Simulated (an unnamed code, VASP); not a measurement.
## Ti9Al44O84 (glassy 29TiO2-71Al2O3 (mol %)): VASP beside the unnamed code

Wanted: the spread between two codes on one cell, functional and k mesh. Of the first pair: The structure shown is the start of the unnamed-code relaxation below; VASP solves that cell, so the two are compared at the walk's first step.

Method: plane waves, with VASP 6.6.1 beside it; LDA, in the unnamed code.

**1. Set-up**

The cell holds 137 atoms: 9 Ti, 44 Al and 84 O. Cell: a = 11.468 Å, b = 11.468 Å, c = 11.468 Å, α = 90.0°, β = 90.0°, γ = 90.0°. As first built, before any earlier steps moved the atoms or strained the cell (in the runner's words): 137 atoms (9 Ti, 44 Al, 84 O) placed at random at 3.12 g/cm^3, melted at 4000 K for 10 ps at fixed volume with the Morse and Coulomb pair potential with partial charges (Pedone, Malavasi, Menziani, Cormack and Segre, J. Phys. Chem. B 110, 11780 (2006)). Quenched from 4000 K to 300 K at 300 K/ps and fixed volume, held 10 ps at zero pressure.

**2. The unnamed code: relaxation, LDA**

The unnamed code runs on its default PAW (the set named soft_2) files.

The two programs are compared at the cell with which this relaxation starts, whose forces are those of its first step.

The input, input.yaml:

```yaml
crystal:
  lattice:
    - [11.46801, 0.0, 0.0]
    - [0.0, 11.46801, 0.0]
    - [0.0, 0.0, 11.46801]
  atoms:
    - { symbol: Ti, position: [0.44636, 0.80996, 0.40423] }
    - { symbol: Ti, position: [0.35196, 0.53261, 0.8367] }
    - { symbol: Ti, position: [0.143, 0.77369, 0.44239] }
    - { symbol: Ti, position: [0.78801, 0.45916, 0.56473] }
    - { symbol: Ti, position: [0.24947, 0.36501, 0.06092] }
    - { symbol: Ti, position: [0.83651, 0.75427, 0.54722] }
    - { symbol: Ti, position: [0.34705, 0.0984, 0.17453] }
    - { symbol: Ti, position: [0.44775, 0.50907, 0.32797] }
    - { symbol: Ti, position: [0.98311, 0.94497, 0.20459] }
    - { symbol: Al, position: [0.41451, 0.63999, 0.07069] }
    - { symbol: Al, position: [0.01426, 0.16218, 0.61508] }
    - { symbol: Al, position: [0.81618, 0.56459, 0.1851] }
    - { symbol: Al, position: [0.93485, 0.52048, 0.78503] }
    - { symbol: Al, position: [0.73841, 0.07176, 0.18183] }
    - { symbol: Al, position: [0.73417, 0.74201, 0.79584] }
    - { symbol: Al, position: [0.14277, 0.73984, 0.92897] }
    - { symbol: Al, position: [0.59961, 0.45911, 0.10892] }
    - { symbol: Al, position: [0.74244, 0.50381, 0.91774] }
    - { symbol: Al, position: [0.19813, 0.56285, 0.2265] }
    - { symbol: Al, position: [0.7387, 0.96358, 0.94877] }
    - { symbol: Al, position: [0.64476, 0.72047, 0.04262] }
    - { symbol: Al, position: [0.61014, 0.12731, 0.61409] }
    - { symbol: Al, position: [0.50971, 0.93407, 0.08453] }
    - { symbol: Al, position: [0.66985, 0.98355, 0.43059] }
    - { symbol: Al, position: [0.39646, 0.80315, 0.9039] }
    - { symbol: Al, position: [0.3561, 0.76019, 0.64492] }
    - { symbol: Al, position: [0.2312, 0.93907, 0.80889] }
    - { symbol: Al, position: [0.49494, 0.31389, 0.47898] }
    - { symbol: Al, position: [0.00164, 0.51459, 0.03935] }
    - { symbol: Al, position: [0.12615, 0.05895, 0.3815] }
[... 101 atom lines left out ...]
    - { symbol: O, position: [0.42625, 0.66048, 0.91894] }
    - { symbol: O, position: [0.02906, 0.59774, 0.69689] }
    - { symbol: O, position: [0.16991, 0.3705, 0.51624] }
    - { symbol: O, position: [0.59433, 0.77837, 0.75138] }
    - { symbol: O, position: [0.31379, 0.07164, 0.84152] }
    - { symbol: O, position: [0.33488, 0.27405, 0.15356] }
kpoints:
  mp_grid: { grid: [1, 1, 1] }
hamiltonian:
  xc: lda
scf:
  occupations: { method: fixed }
output:
  forces: true
relax:
  f_tol: 0.05
  max_steps: 150
  cell: {}
```

On the command line:

```sh
$ dft run input.yaml --threads 4 --pin off --max-ram 8192MiB --backend cpu --events-out ev --progress --plain --runs-dir out
```

Numbers of over 12 decimals in the logs are rounded to 6 here.

The log of the run:

```text
Engine: dft, aarch64-unknown-linux-gnu
Pseudopotentials: kind: paw
Pseudopotential: Ti, paw, valence charge 12, recommended cutoff 420 eV (normal), Ti.paw
Pseudopotential: Al, paw, valence charge 3, recommended cutoff 420 eV (normal), Al.paw
Pseudopotential: O, paw, valence charge 6, recommended cutoff 420 eV (normal), O.paw
Functional definition: SPW92
  exchange = slater_x
  correlation = pw_c
Crystal: 137 atoms, lattice volume = 1508.218 Å³
Basis set: ecut = 420 eV, 29423 PW (Γ)
Bands: 509, of which v1, the nominal top of the filled ones, is band 372 counted from 1 (371 counted from 0)
Symmetry: 1 space group operations
Space group: P1 (ITA 1), of the structure as read, at distance tolerance 1.1e-4 Å
k-points: 1
Non-local potential: Ti, projectors of the file, l = 0: 3, l = 1: 2, l = 2: 3, l = 3: 1
Non-local potential: Al, projectors of the file, l = 0: 2, l = 1: 2, l = 2: 1
Non-local potential: O, projectors of the file, l = 0: 2, l = 1: 2, l = 2: 1
PAW form: soft (Blöchl's): semilocal exchange-correlation on the pseudo side does not see the compensation charge
PAW frozen core: Ti, regenerated for the run's functional, and the local potential with it (the file was generated under x = pbe(κ = 0.804, μ = 0.219515), c = pbe(β = 0.066725))
PAW frozen core: Al, regenerated for the run's functional, and the local potential with it (the file was generated under x = pbe(κ = 0.804, μ = 0.219515), c = pbe(β = 0.066725))
PAW frozen core: O, regenerated for the run's functional, and the local potential with it (the file was generated under x = pbe(κ = 0.804, μ = 0.219515), c = pbe(β = 0.066725))
PAW one-centre angular grid: Ti, 590 points (default); XC on 64 Gauss nodes
PAW one-centre angular grid: Al, 110 points (default); XC on 64 Gauss nodes
PAW one-centre angular grid: O, 110 points (default); XC on 64 Gauss nodes
Initial density: superposition of atomic densities (neutral atoms: chi_scale 0, normalization atom), corrected by the library's trained network
Initial wavefunctions: pseudopotential atomic-orbital guess
Functional: x = slater, c = lda
SCF iter   1: F=—  HF=-91442.717288 eV  |F-HF|=—  |Δ(HF+E_count)|=         —  Δρ=1.58e-2  dr2=3.58e0  ethr=1.77e-3  ⟨swp⟩=5.0  Hψ=1594  notcnv=0  defer=134
preconditioner: auto → Resta (q_TF=auto, 2.425 Å⁻¹)  ε∞=4.3  [insulator: Δε(μ)=2.225 eV  Ē_g=13.625 eV  n_scr=364 (ndim 8)  ℏωp=24.8 eV  f_vac=0.055  ε∞_Penn≈4.3]
SCF iter   2: F=—  HF=-91441.842568 eV  |F-HF|=—  |Δ(HF+E_count)|=   8.75e-1  Δρ=6.66e-3  dr2=5.45e-1  ethr=4.82e-4  ⟨swp⟩=2.0  Hψ=787  notcnv=0  defer=132
SCF iter   3: F=—  HF=-91441.746607 eV  |F-HF|=—  |Δ(HF+E_count)|=   9.60e-2  Δρ=2.82e-3  dr2=1.14e-1  ethr=7.32e-5  ⟨swp⟩=3.0  Hψ=756  notcnv=0  defer=114
automatic band count: iteration 3 solves 488 bands in place of 509: the levels show a gap, and the empty bands left out lie too high to hold charge; the band table lists the bands solved (type scf.n_extra_bands for more)
SCF iter   4: F=—  HF=-91441.724878 eV  |F-HF|=—  |Δ(HF+E_count)|=   2.17e-2  Δρ=1.29e-3  dr2=2.55e-2  ethr=1.53e-5  ⟨swp⟩=2.0  Hψ=647  notcnv=0  defer=114
SCF iter   5: F=—  HF=-91441.718391 eV  |F-HF|=—  |Δ(HF+E_count)|=   6.49e-3  Δρ=4.93e-4  dr2=4.31e-3  ethr=3.43e-6  ⟨swp⟩=3.0  Hψ=644  notcnv=0  defer=114
SCF iter   6: F=—  HF=-91441.717556 eV  |F-HF|=—  |Δ(HF+E_count)|=   8.35e-4  Δρ=1.59e-4  dr2=5.00e-4  ethr=5.80e-7  ⟨swp⟩=2.0  Hψ=751  notcnv=0  defer=114
SCF iter   7: F=—  HF=-91441.717536 eV  |F-HF|=—  |Δ(HF+E_count)|=   2.03e-5  Δρ=8.01e-5  dr2=1.24e-4  ethr=6.72e-8  ⟨swp⟩=2.0  Hψ=645  notcnv=0  defer=112
SCF iter   8: F=—  HF=-91441.717542 eV  |F-HF|=—  |Δ(HF+E_count)|=   6.91e-6  Δρ=3.93e-5  dr2=2.71e-5  ethr=1.67e-8  ⟨swp⟩=2.0  Hψ=653  notcnv=0  defer=110
SCF iter   9: F=—  HF=-91441.717399 eV  |F-HF|=—  |Δ(HF+E_count)|=   1.44e-4  Δρ=1.41e-5  dr2=3.29e-6  ethr=3.64e-9  ⟨swp⟩=2.0  Hψ=766  notcnv=0  defer=110
SCF iter  10: F=—  HF=-91441.717399 eV  |F-HF|=—  |Δ(HF+E_count)|=   2.68e-7  Δρ=9.31e-6  dr2=1.40e-6  ethr=4.42e-10  ⟨swp⟩=2.0  Hψ=738  notcnv=0  defer=110
SCF iter  11: F=—  HF=-91441.717399 eV  |F-HF|=—  |Δ(HF+E_count)|=   2.17e-8  Δρ=4.32e-6  dr2=3.03e-7  ethr=1.88e-10  ⟨swp⟩=2.0  Hψ=749  notcnv=0  defer=110
SCF iter  12: F=-91441.717399 eV  HF=-91441.717399 eV  |F-HF|=5.41e-8  |Δ(HF+E_count)|=   7.07e-9  Δρ=2.28e-6  dr2=8.93e-8  ethr=1.34e-11  ⟨swp⟩=4.0  Hψ=1447  notcnv=0
SCF 1 converged in 12 iterations: F = -91441.717399 eV  dr2 = 8.93e-8
  greatest PAW one-centre occupation: 0.999 electrons in one spin orbital (limit 2), on the Ti atom at site 1 (counted from 0), in its partial waves of l = 0
relax step   1: F+E_penalty+E_count = -91441.71739907 eV  Δ(F+E_penalty+E_count) = +0.000e0 eV  max|allowed force component| = 5.193e0 eV/Å  Δτ_max = 0.0000 Å  P = +2.671 GPa  Ω = 1508.218 Å³  (12 SCF iters, dr2 threshold 1.00e-7 eV, accepted)
[...]
- { symbol: Al, position: [0.414611, 0.160240, 0.750537] }
    - { symbol: Al, position: [0.244303, 0.341426, 0.386830] }
    - { symbol: Al, position: [0.551579, 0.928669, 0.765975] }
    - { symbol: Al, position: [0.213998, 0.153140, 0.929048] }
    - { symbol: Al, position: [0.150852, 0.609390, 0.689276] }
    - { symbol: Al, position: [0.743626, 0.320633, 0.308146] }
    - { symbol: Al, position: [0.532748, 0.244597, 0.195455] }
    - { symbol: Al, position: [0.010120, 0.230442, 0.221807] }
    - { symbol: Al, position: [0.040720, 0.300007, 0.875028] }
    - { symbol: Al, position: [0.187074, 0.330829, 0.649071] }
    - { symbol: Al, position: [0.584735, 0.329967, 0.750565] }
    - { symbol: Al, position: [0.774327, 0.807648, 0.295811] }
    - { symbol: Al, position: [0.600235, 0.213309, 0.974655] }
    - { symbol: Al, position: [0.797393, 0.966893, 0.673927] }
    - { symbol: Al, position: [0.968600, 0.598125, 0.361058] }
    - { symbol: Al, position: [0.409438, 0.088133, 0.404931] }
    - { symbol: Al, position: [0.020621, 0.993458, 0.811561] }
    - { symbol: Al, position: [0.273854, 0.833513, 0.111627] }
    - { symbol: Al, position: [0.496804, 0.499449, 0.634469] }
    - { symbol: Al, position: [1.000199, 0.335591, 0.426004] }
    - { symbol: Al, position: [0.918812, 0.128386, 0.994712] }
    - { symbol: Al, position: [0.223461, 0.080742, 0.609712] }
    - { symbol: Al, position: [0.800228, 0.293230, 0.790372] }
    - { symbol: O, position: [0.509431, 0.260730, 0.626995] }
    - { symbol: O, position: [0.723733, -0.031893, 0.287693] }
    - { symbol: O, position: [0.099754, 0.123818, 0.525405] }
    - { symbol: O, position: [0.788500, 0.596122, 0.821663] }
    - { symbol: O, position: [0.287554, 0.208633, 0.671173] }
    - { symbol: O, position: [0.159172, 0.995973, 0.713957] }
    - { symbol: O, position: [0.726730, 0.718340, 0.176077] }
    - { symbol: O, position: [0.896294, 0.291356, 0.308822] }
    - { symbol: O, position: [0.536839, 0.355786, 0.311599] }
    - { symbol: O, position: [0.297154, 0.770210, 0.378022] }
    - { symbol: O, position: [0.209325, 0.717486, 0.590647] }
    - { symbol: O, position: [0.376882, 0.946549, 0.134296] }
    - { symbol: O, position: [0.463316, 0.787669, 0.553843] }
    - { symbol: O, position: [0.500339, 0.044677, 0.681252] }
    - { symbol: O, position: [0.295044, 0.479902, 0.320066] }
    - { symbol: O, position: [0.695078, 0.342042, 0.456731] }
    - { symbol: O, position: [0.743429, 0.796921, 0.930047] }
    - { symbol: O, position: [0.099618, 0.865154, 0.858071] }
    - { symbol: O, position: [0.821791, 0.655502, 0.348628] }
    - { symbol: O, position: [0.928831, 0.474124, 0.450848] }
    - { symbol: O, position: [0.466013, 0.456206, 0.493942] }
    - { symbol: O, position: [0.962855, 0.545037, 0.213274] }
    - { symbol: O, position: [0.506683, 0.121535, 0.064873] }
    - { symbol: O, position: [0.101690, 0.901833, 0.390165] }
[...]
- { symbol: O, position: [0.265040, 0.084471, 0.300814] }
    - { symbol: O, position: [0.073102, 0.110442, 0.903738] }
    - { symbol: O, position: [0.420516, 0.634357, 0.903819] }
    - { symbol: O, position: [0.0034309, 0.615105, 0.695606] }
    - { symbol: O, position: [0.147582, 0.363176, 0.507837] }
    - { symbol: O, position: [0.576438, 0.771326, 0.776526] }
    - { symbol: O, position: [0.317551, 0.071813, 0.852055] }
    - { symbol: O, position: [0.369466, 0.293546, 0.163408] }
```

It took 8.5 min on 4 threads of Arm Neoverse V2, shared host; peak memory 2 GiB.

The column dr2 measures how far the density is from self-consistency, as an energy; F and HF (Harris–Foulkes) agree once it is small.

**3. VASP: single point, LDA, start cell, pair 1**

The same cell, functional (in two slightly different forms) and mesh now go to VASP, with its own data sets.

Lines of VASP's logs that name or quote its potential files are left out.

The input, INCAR:

```
SYSTEM = Ti9Al44O84
PREC = Accurate
ENCUT = 520
EDIFF = 1E-06
NELM = 120
ISMEAR = 0
SIGMA = 0.01
LREAL = Auto
ALGO = Normal
GGA = PW92
NBANDS = 480
LASPH = .TRUE.
LORBIT = 11
LWAVE = .FALSE.
LCHARG = .FALSE.
ISIF = 2
GGA_COMPAT = .FALSE.
EFERMI = MIDGAP
NCORE = 4
```

The input, POSCAR:

```
Ti9Al44O84
1.0
   11.4680100000      0.0000000000      0.0000000000
    0.0000000000     11.4680100000      0.0000000000
    0.0000000000      0.0000000000     11.4680100000
Ti Al O
9 44 84
Direct
    0.4463634057      0.8099574381      0.4042288069
    0.3519616743      0.5326120225      0.8367013981
    0.1429977825      0.7736913379      0.4423871273
    0.7880094280      0.4591642316      0.5647274462
    0.2494678676      0.3650066577      0.0609172821
    0.8365095601      0.7542721013      0.5472178695
    0.3470523657      0.0984041695      0.1745289723
    0.4477498712      0.5090682690      0.3279732055
    0.9831086649      0.9449677843      0.2045864976
    0.4145095793      0.6399889780      0.0706922997
    0.0142570507      0.1621815816      0.6150761989
    0.8161834529      0.5645879276      0.1850975017
    0.9348526902      0.5204826295      0.7850272192
    0.7384105874      0.0717561286      0.1818275359
    0.7341727117      0.7420119097      0.7958399060
    0.1427710649      0.7398406524      0.9289667519
    0.5996070809      0.4591119122      0.1089203794
    0.7424391852      0.5038101641      0.9177442294
    0.1981337651      0.5628526658      0.2264996281
    0.7386983444      0.9635760694      0.9487696645
    0.6447587681      0.7204737352      0.0426229137
    0.6101407306      0.1273106668      0.6140908492
    0.5097135423      0.9340678984      0.0845307948
    0.6698459454      0.9835533802      0.4305890909
    0.3964593683      0.8031471894      0.9038970144
    0.3561036309      0.7601929193      0.6449157264
    0.2311996589      0.9390731260      0.8088936093
    0.4949420170      0.3138905529      0.4789758642
    0.0016393428      0.5145879712      0.0393529479
    0.1261509189      0.0589465827      0.3814960050
[... 101 atom lines left out ...]
    0.4262465763      0.6604807634      0.9189388569
    0.0290634556      0.5977410205      0.6968863822
    0.1699074207      0.3705002001      0.5162360340
    0.5943315362      0.7783739289      0.7513770916
    0.3137859140      0.0716427698      0.8415235076
    0.3348793731      0.2740492902      0.1535575919
```

The input, KPOINTS:

```
Automatic mesh
0
Gamma
1 1 1
0 0 0
```

PAW data sets: Ti_sv, Al and O (LDA family, release 64).

On the command line:

```sh
$ mpirun -np 16 vasp_gam
```

The log of the run:

```text
[banner, memory and clock lines left out]
running   16 mpi-ranks, on    1 nodes
[...]
|                                                                             |
|               ----> ADVICE to this user running VASP <----                  |
|                                                                             |
|     You enforced a specific xc type in the INCAR file but a different       |
|     [... a line on the potential file left out ...]
|     I HOPE YOU KNOW WHAT YOU ARE DOING!                                     |
|                                                                             |

 LDA part: xc-table for (Slater(with rela. corr.)+PW92), standard interpolation
 POSCAR, INCAR and KPOINTS ok, starting setup
[...]
entering main loop
       N       E                     dE             d eps       ncg     rms          rms(c)
DAV:   1     0.894333164831E+04    0.89433E+04   -0.42443E+05   968   0.164E+03
DAV:   2    -0.260508130223E+02   -0.89694E+04   -0.84398E+04  1112   0.444E+02
DAV:   3    -0.125716958376E+04   -0.12311E+04   -0.12092E+04  1112   0.179E+02
DAV:   4    -0.133381094175E+04   -0.76641E+02   -0.76289E+02  1360   0.449E+01
[...]
DAV:  18    -0.113495415710E+04    0.55999E-05   -0.19414E-05  1288   0.134E-02    0.996E-03
DAV:  19    -0.113495415499E+04    0.21072E-05   -0.81724E-06  1216   0.984E-03    0.531E-03
DAV:  20    -0.113495415477E+04    0.22360E-06   -0.45528E-06  1016   0.474E-03
   1 F= -.11349542E+04 E0= -.11349542E+04  d E =0.000000E+00
```

From OUTCAR (step 3):

```text
  Total       57.0133913     13.9642204     30.2840870      6.6780064     -6.4588332      7.0703516
  in kB       60.5652157     14.8341645     32.1707273      7.0940334     -6.8612061      7.5108208
  external PRESSURE =      35.8567025 kB  Pullay stress =       0.0000000 kB

  FREE ENERGIE OF THE ION-ELECTRON SYSTEM (eV)
  ---------------------------------------------------
  free  energy   TOTEN  =     -1134.9541547713 eV

  energy  without entropy=    -1134.9541547713  energy(sigma->0) =    -1134.95415477

[... 3 further parts left out ...]
[key lines of the parts left out:]
E-fermi :   5.0689
```

This run has no spin polarisation, so a moment on Ti, if there is one, isn't seen.

**4. Side by side**

Known differences besides the potentials themselves: fixed occupations in the unnamed code, narrow Gaussian smearing in VASP; the cutoff is 420 eV in the unnamed code and 520 eV in VASP (PREC = Accurate, projectors in real space); VASP's log shows a relativistic correction to its local exchange, the unnamed code's none. Total energies have different zeros and are not compared.

Forces on 10 of the 137 atoms, those with the largest forces and the largest differences (eV/Å; atoms numbered as in POSCAR):

| atom | unnamed code x, y, z | VASP x, y, z |
| --- | --- | --- |
| Ti2 | -2.568, 1.075, -1.198 | -2.659, 1.176, -1.259 |
| Ti7 | -5.193, -0.279, -2.020 | -5.234, -0.279, -2.094 |
| Al13 | 1.353, 1.612, -2.255 | 1.319, 1.626, -2.279 |
| Al20 | -0.029, -0.664, 2.988 | -0.021, -0.697, 3.112 |
| Al35 | 0.807, -1.244, 0.453 | 0.949, -1.265, 0.379 |
| Al40 | -1.190, 2.536, -1.738 | -1.215, 2.604, -1.757 |
| O72 | -2.388, 2.462, 0.966 | -2.489, 2.498, 1.010 |
| O89 | 2.372, -0.214, 2.913 | 2.421, -0.257, 3.006 |
| O91 | 0.993, 1.584, 1.262 | 1.091, 1.691, 1.332 |
| O92 | -1.436, -1.068, -0.993 | -1.551, -1.145, -1.067 |

The forces differ by 49 meV/Å r.m.s., which is 4.7 % of the r.m.s. force of 1.049 eV/Å (both taken over all components).

**5. The unnamed code: relaxation, LDA**

This run makes the geometry at which the two programs are then compared. The cell compared in this pair holds 1487.62 Å³, against 1508.22 Å³ for the pair before.

The structure compared here is the end of the unnamed-code relaxation.

This is the run of step 2 again, met here at its other cell.

(Part 1 of 2 ends here.)

[Lines on the potential files, build, host, timing and source positions are cut from VASP's logs without a mark.]

[Logs are printed without paths, hosts, clocks, repeated set-up lines and the standing remarks that a program may print on its own settings, such as how far it seeks lower states.]

[Hosts, paths, dates, database ids (printed as entryN), source tags and the programs' standing remarks are cut or masked in the printed files.]

[VASP runs that did not converge can be left out without a line of their own.]
